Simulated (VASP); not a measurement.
# ZrCu5 (F-43m) in VASP: a series of runs, part 2 of 2

VASP 6.6.1. The steps go on from the part before.

## (4) Single point, r2SCAN (12.85 Å³/atom)

This run uses another cell than the first one, of 12.85 Å³/atom.

File POSCAR:

```
ZrCu5
1.0
    0.0000000000      3.3779153289      3.3779153289
    3.3779153289      0.0000000000      3.3779153289
    3.3779153289      3.3779153289      0.0000000000
Zr Cu
1 5
Direct
    0.0000000000      0.0000000000      0.0000000000
    0.7500000000      0.7500000000      0.7500000000
    0.3758511654      0.8724465038      0.3758511654
    0.3758511654      0.3758511654      0.8724465038
    0.3758511654      0.3758511654      0.3758511654
    0.8724465038      0.3758511654      0.3758511654
```

File INCAR.step1:

```
SYSTEM = ZrCu5
ALGO = Normal ; EDIFF = 1E-4
ENCUT = 520 ; GGA = PE
ISMEAR = 0 ; LASPH = .TRUE.
LCHARG = .FALSE. ; LREAL = .FALSE.
LWAVE = .TRUE. ; NBANDS = 42
NELM = 60 ; PREC = Accurate
SIGMA = 0.1
```

File INCAR.step2:

```
SYSTEM = ZrCu5
ALGO = Normal ; EDIFF = 1E-6
ENCUT = 520 ; ISIF = 2
ISMEAR = 0 ; ISTART = 1
LASPH = .TRUE. ; LCHARG = .FALSE.
LMIXTAU = .TRUE. ; LREAL = .FALSE.
LWAVE = .FALSE. ; METAGGA = R2SCAN
NBANDS = 42 ; NELM = 60
PREC = Accurate ; SIGMA = 0.1
```

File KPOINTS:

```
k-points
0
G
  10 10 10
  0 0 0
```

Potentials or basis: VASP PAW PBE potentials, release 64 (Zr_sv, Cu).

The run is started by

```bash
cat potpaw_PBE.64/Zr_sv/POTCAR potpaw_PBE.64/Cu/POTCAR > POTCAR
cp INCAR.step1 INCAR
mpirun -np 1 vasp_std > vasp.out
cp INCAR.step2 INCAR
mpirun -np 1 vasp_std > vasp.out
```

OUTCAR:

```text
SYSTEM = ZrCu5
   EDIFF = 1E-6
   ENCUT = 520
   ISIF = 2
   ISMEAR = 0
   ISTART = 1
   LASPH = .TRUE.
   LREAL = .FALSE.
   METAGGA = R2SCAN
   NELM = 60
   PREC = Accurate

 ion  position               nearest neighbor table
   1  0.000  0.000  0.000-   3 2.80   4 2.80   6 2.80   5 2.80   5 2.80   5 2.80   4 2.80   3 2.80
                             6 2.80   3 2.80   4 2.80   6 2.80   2 2.93   2 2.93   2 2.93   2 2.93
   2  0.750  0.750  0.750-   1 2.93   1 2.93   1 2.93   1 2.93
   3  0.376  0.872  0.376-   4 2.37   5 2.37   6 2.37   4 2.40   5 2.40   6 2.40   1 2.80   1 2.80
                             1 2.80
   4  0.376  0.376  0.872-   3 2.37   5 2.37   6 2.37   5 2.40   3 2.40   6 2.40   1 2.80   1 2.80
                             1 2.80
   5  0.376  0.376  0.376-   3 2.37   4 2.37   6 2.37   4 2.40   3 2.40   6 2.40   1 2.80   1 2.80
                             1 2.80
   6  0.872  0.376  0.376-   3 2.37   4 2.37   5 2.37   5 2.40   4 2.40   3 2.40   1 2.80   1 2.80
                             1 2.80

  LATTYP: Found a face centered cubic cell.
 ALAT       =     6.7558306578

  Lattice vectors:

 A1 = (   0.0000000000,   3.3779153289,   3.3779153289)
[... 188 lines left out ...]
 cond. band min:       8.8316707026   @ k =  -0.2000   0.1000   0.0000
 fundamental gap:      0.0283113691
 Fermi energy:         8.8278287034

 k-point     1 :       0.0000    0.0000    0.0000
  band No.  band energies     occupation
      1     -42.2171      2.00000
      2     -19.5675      2.00000
      3     -19.5675      2.00000
      4     -19.5675      2.00000
      5      -0.7238      2.00000
      6       2.9963      2.00000
[... 1069 lines left out ...]
     41      16.7557      0.00000
     42      16.8822      0.00000

 [... further k-points ...]

------------------------ aborting loop because EDIFF is reached ----------------------------------------

  FORCE on cell =-STRESS in cart. coord.  units (eV):
  Direction    XX          YY          ZZ          XY          YZ          ZX
  --------------------------------------------------------------------------------------
  -------------------------------------------------------------------------------------
  Total        2.6182666      2.6182666      2.6182666     -0.0000000      0.0000000      0.0000000
  in kB       54.4187006     54.4187006     54.4187006     -0.0000000      0.0000000      0.0000000
  external PRESSURE =      54.4187006 kB  Pullay stress =       0.0000000 kB

 VOLUME and BASIS-vectors are now :
 -----------------------------------------------------------------------------
  energy-cutoff  :      520.00
  volume of cell :       77.09
      direct lattice vectors                 reciprocal lattice vectors
     0.000000000  3.377915329  3.377915329    -0.148020288  0.148020288  0.148020288
     3.377915329  0.000000000  3.377915329     0.148020288 -0.148020288  0.148020288
     3.377915329  3.377915329  0.000000000     0.148020288  0.148020288 -0.148020288

 POSITION                                       TOTAL-FORCE (eV/Angst)
 -----------------------------------------------------------------------------------
      0.00000      0.00000      0.00000        -0.000000     -0.000000     -0.000000
      5.06687      5.06687      5.06687        -0.000000     -0.000000     -0.000000
      4.21664      2.53919      4.21664         0.002655     -0.002655      0.002655
      4.21664      4.21664      2.53919         0.002655      0.002655     -0.002655
      2.53919      2.53919      2.53919        -0.002655     -0.002655     -0.002655
      2.53919      4.21664      4.21664        -0.002655      0.002655      0.002655
 -----------------------------------------------------------------------------------
    total drift:                               -0.000009     -0.000009     -0.000009

  FREE ENERGIE OF THE ION-ELECTRON SYSTEM (eV)
  ---------------------------------------------------
  free  energy   TOTEN  =       -77.6328991967 eV

  energy  without entropy=      -77.6159306723  energy(sigma->0) =      -77.62441493
```

OSZICAR.step1:

```text
N       E                     dE             d eps       ncg     rms          rms(c)
DAV:   1     0.697726435626E+03    0.69773E+03   -0.29515E+04  3972   0.268E+03
DAV:   2     0.604823798827E+02   -0.63724E+03   -0.61488E+03  4092   0.518E+02
DAV:   3    -0.279619926334E+02   -0.88444E+02   -0.83293E+02  4274   0.232E+02
DAV:   4    -0.339533242906E+02   -0.59913E+01   -0.58697E+01  6724   0.652E+01
DAV:   5    -0.341392338949E+02   -0.18591E+00   -0.18546E+00  6240   0.967E+00    0.257E+01
DAV:   6    -0.330960720258E+02    0.10432E+01   -0.74054E+01  4560   0.159E+02    0.139E+01
DAV:   7    -0.277297326615E+02    0.53663E+01   -0.19040E+01  4932   0.830E+01    0.362E+00
DAV:   8    -0.279715994800E+02   -0.24187E+00   -0.28955E+00  5968   0.404E+01    0.421E+00
DAV:   9    -0.278047667780E+02    0.16683E+00   -0.51950E-01  5564   0.259E+01    0.220E+00
DAV:  10    -0.277530507259E+02    0.51716E-01   -0.30204E-01  5616   0.822E+00    0.534E-01
DAV:  11    -0.277573686562E+02   -0.43179E-02   -0.67582E-02  5202   0.427E+00    0.622E-01
DAV:  12    -0.277495653380E+02    0.78033E-02   -0.19962E-02  4920   0.252E+00    0.296E-02
DAV:  13    -0.277499254239E+02   -0.36009E-03   -0.33294E-03  6204   0.493E-01    0.105E-01
DAV:  14    -0.277498546654E+02    0.70758E-04   -0.16330E-04  2986   0.177E-01
   1 F= -.27749855E+02 E0= -.27740549E+02  d E =-.186107E-01
```

Run time: 6.1 min. Hardware: 1 thread of Intel Xeon Platinum 8488C (Sapphire Rapids), shared host; peak memory 0.29 GiB.

Results:

| Property | Result |
| --- | --- |
| Free energy | -77.6329 eV |
| Pressure | 5.4 GPa |
| Largest force | 0.005 eV/Å |
| Band gap on the k mesh | zero (an odd number of electrons rules out a gap without spin polarisation) |

Forces in eV/Å, atoms in the order of the input:
```
Zr   0.000  0.000  0.000
Cu   0.000  0.000  0.000
Cu   0.003 -0.003  0.003
Cu   0.003  0.003 -0.003
Cu  -0.003 -0.003 -0.003
Cu  -0.003  0.003  0.003
```

Caveat: the cell stands under pressure; the PAW data sets were made with another functional, which shifts forces and pressure a little.

## (5) Single point, r2SCAN

This run uses another cell than the first one, of 13.25 Å³/atom.

Changes to POSCAR since step 4:

```diff
@@ -2,5 +2,5 @@
 1.0
-    0.0000000000      3.3779153289      3.3779153289
-    3.3779153289      0.0000000000      3.3779153289
-    3.3779153289      3.3779153289      0.0000000000
+    0.0000000000      3.4123862334      3.4123862334
+    3.4123862334      0.0000000000      3.4123862334
+    3.4123862334      3.4123862334      0.0000000000
 Zr Cu
```

File INCAR.step1:

```
ALGO     = Normal         # electronic algorithm
EDIFF    = 1E-4           # SCF threshold, eV
ENCUT    = 520            # plane-wave cutoff, eV
GGA      = PE             # functional
ISMEAR   = 0              # smearing method
LASPH    = T              # aspherical terms in the spheres
LCHARG   = F              # write CHGCAR
LREAL    = F              # projectors in reciprocal space
LWAVE    = T              # write WAVECAR
NBANDS   = 42             # bands
NELM     = 80             # most SCF steps
PREC     = Accurate       # precision mode
SIGMA    = 0.1            # smearing width, eV
```

File INCAR.step2:

```
ALGO     = Normal         # electronic algorithm
EDIFF    = 1E-6           # SCF threshold, eV
ENCUT    = 520            # plane-wave cutoff, eV
ISIF     = 2              # what is computed and relaxed
ISMEAR   = 0              # smearing method
ISTART   = 1            
LASPH    = T              # aspherical terms in the spheres
LCHARG   = F              # write CHGCAR
LMIXTAU  = T            
LREAL    = F              # projectors in reciprocal space
LWAVE    = F              # write WAVECAR
METAGGA  = R2SCAN         # meta-GGA
NBANDS   = 42             # bands
NELM     = 80             # most SCF steps
PREC     = Accurate       # precision mode
SIGMA    = 0.1            # smearing width, eV
```

File KPOINTS:

```
k-points
0
Gamma
  10 10 10
```

The run is started by

```bash
cat potpaw_PBE.64/Zr_sv/POTCAR potpaw_PBE.64/Cu/POTCAR > POTCAR
cp INCAR.step1 INCAR
mpirun -np 1 vasp_std > vasp.out
cp INCAR.step2 INCAR
mpirun -np 1 vasp_std > vasp.out
```

Run time: 6.7 min. Hardware: 1 thread of Intel Xeon Platinum 8488C (Sapphire Rapids), shared host; peak memory 0.3 GiB.

The run converged. Its results:

```yaml
Free_energy: -77.6778 eV
Pressure: 0.5 GPa
Largest_force: 0.004 eV/Å
Band_gap_on_the_k_mesh: zero (an odd number of electrons rules out a gap without spin polarisation)
```

Forces in eV/Å, atoms in the order of the input:
```
Zr   0.000  0.000  0.000
Cu   0.000  0.000  0.000
Cu   0.002 -0.002  0.002
Cu   0.002  0.002 -0.002
Cu  -0.002 -0.002 -0.002
Cu  -0.002  0.002  0.002
```

Levels at points of the mesh, in eV from the Fermi level:
| k point | band 30 | band 31 | band 32 | band 33 | band 34 | band 35 | band 36 | band 37 | band 38 | band 39 |
| --- | --- | --- | --- | --- | --- | --- | --- | --- | --- | --- |
| (0.00, 0.00, 0.00) | -1.79 | -1.17 | -1.17 | -1.17 | -0.25 | 0.23 | 0.23 | 3.77 | 3.77 | 3.77 |
| (0.50, 0.00, 0.00) | -2.52 | -1.79 | -0.49 | -0.49 | -0.26 | 1.25 | 1.25 | 1.93 | 2.28 | 2.28 |
| (0.50, 0.50, 0.00) | -2.40 | -2.33 | -1.86 | -0.11 | -0.11 | 0.53 | 1.30 | 1.75 | 1.75 | 3.64 |

Caveat: the PAW data sets were made with another functional, which shifts forces and pressure a little.

## (6) Summary

```csv
cell,gap on the mesh (eV),pressure (GPa)
"a = 4.676 Å, angles 60.0°, 6 atoms",none,18.8
"a = 4.727 Å, angles 60.0°, 6 atoms",none,11.6
"a = 4.777 Å, angles 60.0°, 6 atoms",none,5.4
"a = 4.826 Å, angles 60.0°, 6 atoms",none,0.5
```

Alike in all rows: task single point; level r2SCAN; potentials or basis VASP PAW PBE potentials, release 64 (Zr_sv, Cu); no spin polarisation; k mesh 10 × 10 × 10; cutoff (eV) 520; smearing gaussian 0.1 eV.

Caveats: the PAW data sets were made with another functional, which shifts forces and pressure a little; the cell stands under pressure (at least some runs).

Absolute energies hang on the potentials; compare differences alone.

The gap in the log of VASP goes by the Fermi energy; the results here count the filled bands.